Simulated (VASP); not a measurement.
# ScCo (Pm-3m) in VASP: notebook, part 2 of 2

VASP 6.6.1.

### 4 Single point, PBEsol, collinear spin, ferromagnetic start

INCAR

```
ALGO = Normal
EDIFF = 1E-6
ENCUT = 600
GGA = PS
GGA_COMPAT = False
ISIF = 2
ISMEAR = -1
ISPIN = 2
LASPH = True
LCHARG = True
LELF = True
LMAXMIX = 4
LORBIT = 11
LREAL = False
LVHAR = True
LWAVE = False
MAGMOM = 0.47 2.28
NBANDS = 21
NELM = 200
NUPDOWN = 3.0
PREC = Accurate
SIGMA = 0.15
```

KPOINTS

```
k-points
0
Gamma
  10 10 10
```

POSCAR

```
ScCo
1.0
    3.1450000000      0.0000000000      0.0000000000
    0.0000000000      3.1450000000      0.0000000000
    0.0000000000      0.0000000000      3.1450000000
Sc Co
1 1
Direct
    0.5000000000      0.5000000000      0.5000000000
    0.0000000000      0.0000000000      0.0000000000
```

Potentials or basis: VASP PAW PBE potentials, release 64 (Sc_sv, Co).

Started as:

```bash
> cat potpaw_PBE.64/Sc_sv/POTCAR potpaw_PBE.64/Co/POTCAR > POTCAR
> mpirun -np 1 vasp_std > vasp.out
```

OUTCAR:

```text
EDIFF = 1E-6
   ENCUT = 600
   GGA = PS
   ISIF = 2
   ISMEAR = -1
   ISPIN = 2
   LASPH = True
   LORBIT = 11
   LREAL = False
   NELM = 200
   NUPDOWN = 3.0
   PREC = Accurate

 ion  position               nearest neighbor table
   1  0.500  0.500  0.500-   2 2.72   2 2.72   2 2.72   2 2.72   2 2.72   2 2.72   2 2.72   2 2.72

   2  0.000  0.000  0.000-   1 2.72   1 2.72   1 2.72   1 2.72   1 2.72   1 2.72   1 2.72   1 2.72

  LATTYP: Found a simple cubic cell.
 ALAT       =     3.1450000000

  Lattice vectors:

 A1 = (   3.1450000000,   0.0000000000,   0.0000000000)
 A2 = (   0.0000000000,   3.1450000000,   0.0000000000)
 A3 = (   0.0000000000,   0.0000000000,   3.1450000000)

Analysis of symmetry for initial positions (statically):
=====================================================================
 Subroutine PRICEL returns:
 Original cell was already a primitive cell.

 Routine SETGRP: Setting up the symmetry group for a
 simple cubic supercell.

 Subroutine GETGRP returns: Found 48 space group operations
 (whereof 48 operations were pure point group operations)
 out of a pool of 48 trial point group operations.

The static configuration has the point symmetry O_h .

Analysis of symmetry for dynamics (positions and initial velocities):
=====================================================================
 Subroutine PRICEL returns:
 Original cell was already a primitive cell.

 Routine SETGRP: Setting up the symmetry group for a
 simple cubic supercell.

 Subroutine GETGRP returns: Found 48 space group operations
 (whereof 48 operations were pure point group operations)
 out of a pool of 48 trial point group operations.

The dynamic configuration has the point symmetry O_h .

Analysis of structural, dynamic, and magnetic symmetry:
=====================================================================
 Subroutine PRICEL returns:
 Original cell was already a primitive cell.

 Routine SETGRP: Setting up the symmetry group for a
 simple cubic supercell.
[... 147 lines left out ...]
  ext. energy  EPLUGINS =         0.00000000
  ---------------------------------------------------
  free energy    TOTEN  =       -13.56134629 eV

  energy without entropy =      -13.25122649  energy(sigma->0) =      -13.40628639

 E-fermi :   5.6472     XC(G=0): -11.8211

 val. band max:        7.5544734268   @ k =   0.2000   0.2000   0.0000
 cond. band min:       5.6501364931   @ k =   0.4000   0.1000   0.1000
 fundamental gap:     -1.9043369337
 Fermi energy:         7.5718763302

 spin component 1

 k-point     1 :       0.0000    0.0000    0.0000
  band No.  band energies     occupation
      1     -41.8561      1.00000
      2     -20.4819      1.00000
      3     -20.4819      1.00000
      4     -20.4819      1.00000
      5      -0.6373      1.00000
      6       2.5595      1.00000
[... 565 lines left out ...]
     20      22.5932      0.00000
     21      22.9435      0.00000

 [... further k-points ...]

 spin component 2

 k-point     1 :       0.0000    0.0000    0.0000
  band No.  band energies     occupation
      1     -41.4805      1.00000
      2     -20.0958      1.00000
      3     -20.0958      1.00000
      4     -20.0958      1.00000
      5       0.1915      1.00000
      6       4.1646      0.99995
[... 565 lines left out ...]
     20      23.4299      0.00000
     21      23.7910      0.00000

 [... further k-points ...]

------------------------ aborting loop because EDIFF is reached ----------------------------------------

  FORCE on cell =-STRESS in cart. coord.  units (eV):
  Direction    XX          YY          ZZ          XY          YZ          ZX
  --------------------------------------------------------------------------------------
  -------------------------------------------------------------------------------------
  Total        1.5645202      1.5645202      1.5645202     -0.0000000     -0.0000000      0.0000000
  in kB       80.5804705     80.5804705     80.5804705     -0.0000000     -0.0000000      0.0000000
  external PRESSURE =      80.5804705 kB  Pullay stress =       0.0000000 kB

 VOLUME and BASIS-vectors are now :
 -----------------------------------------------------------------------------
  energy-cutoff  :      600.00
  volume of cell :       31.11
      direct lattice vectors                 reciprocal lattice vectors
     3.145000000  0.000000000  0.000000000     0.317965024  0.000000000  0.000000000
     0.000000000  3.145000000  0.000000000     0.000000000  0.317965024  0.000000000
     0.000000000  0.000000000  3.145000000     0.000000000  0.000000000  0.317965024

 POSITION                                       TOTAL-FORCE (eV/Angst)
 -----------------------------------------------------------------------------------
      1.57250      1.57250      1.57250         0.000000      0.000000      0.000000
      0.00000      0.00000      0.00000         0.000000      0.000000      0.000000
 -----------------------------------------------------------------------------------
    total drift:                                0.000000      0.000000      0.000000

  FREE ENERGIE OF THE ION-ELECTRON SYSTEM (eV)
  ---------------------------------------------------
  free  energy   TOTEN  =       -13.5613462877 eV

  energy  without entropy=      -13.2512264864  energy(sigma->0) =      -13.40628639

 total charge

# of ion       s       p       d       tot
------------------------------------------
    1        2.275   6.187   1.194   9.656
    2        0.525   0.380   7.170   8.074
--------------------------------------------------
tot          2.800   6.566   8.364  17.730

 magnetization (x)

# of ion       s       p       d       tot
------------------------------------------
    1        0.018   0.077   0.425   0.520
    2        0.060   0.178   1.818   2.056
--------------------------------------------------
tot          0.078   0.255   2.243   2.576
```

stdout:

```text
POSCAR found type information on POSCAR ScCo
 POSCAR found :  2 types and       2 ions
 scaLAPACK will be used
 -----------------------------------------------------------------------------
|                                                                             |
|                                                                             |
|     You enforced a specific xc type in the INCAR file but a different       |
|     I HOPE YOU KNOW WHAT YOU ARE DOING!                                     |
|                                                                             |
 -----------------------------------------------------------------------------

 LDA part: xc-table for (Slater+PW92), standard interpolation
 POSCAR, INCAR and KPOINTS ok, starting setup
 FFT: planning ... GRIDC
 FFT: planning ... GRID_SOFT
 FFT: planning ... GRID
 WAVECAR not read
 entering main loop
```

It took 62 s on 1 thread of Intel Xeon Platinum 8559C (Emerald Rapids), shared host; peak memory 0.22 GiB.

What came out:

| Property | Result |
| --- | --- |
| Free energy | -13.5613 eV |
| Pressure | 8.1 GPa |
| Net moment | 3.00 μB per cell |
| Site moments | Sc +0.52; Co +2.06 μB |
| Valence electrons inside the program's atomic spheres | Sc 9.66; Co 8.07 |

Caveat: the cell stands under pressure; the PAW data sets were made with another functional, which shifts forces and pressure a little; the total moment is fixed, so each spin has its own Fermi level and the state may be an excited one.

### 5 The runs side by side

```tsv
fixed moment (μB)	pressure (GPa)	moment (μB)
1.5	-1.0	1.50
2.2	3.1	2.20
3.0	8.1	3.00
```

Alike in all rows: task single point; level PBEsol; potentials or basis VASP PAW PBE potentials, release 64 (Sc_sv, Co); spin collinear, ferromagnetic start; cell as given; k mesh 10 × 10 × 10; cutoff (eV) 600; smearing fermi-dirac 0.15 eV.

Caveats: the PAW data sets were made with another functional, which shifts forces and pressure a little; the total moment is fixed, so each spin has its own Fermi level and the state may be an excited one; the cell stands under pressure (at least some runs).

Total energies depend on the potentials used, so only differences within one code and one set of settings carry meaning.
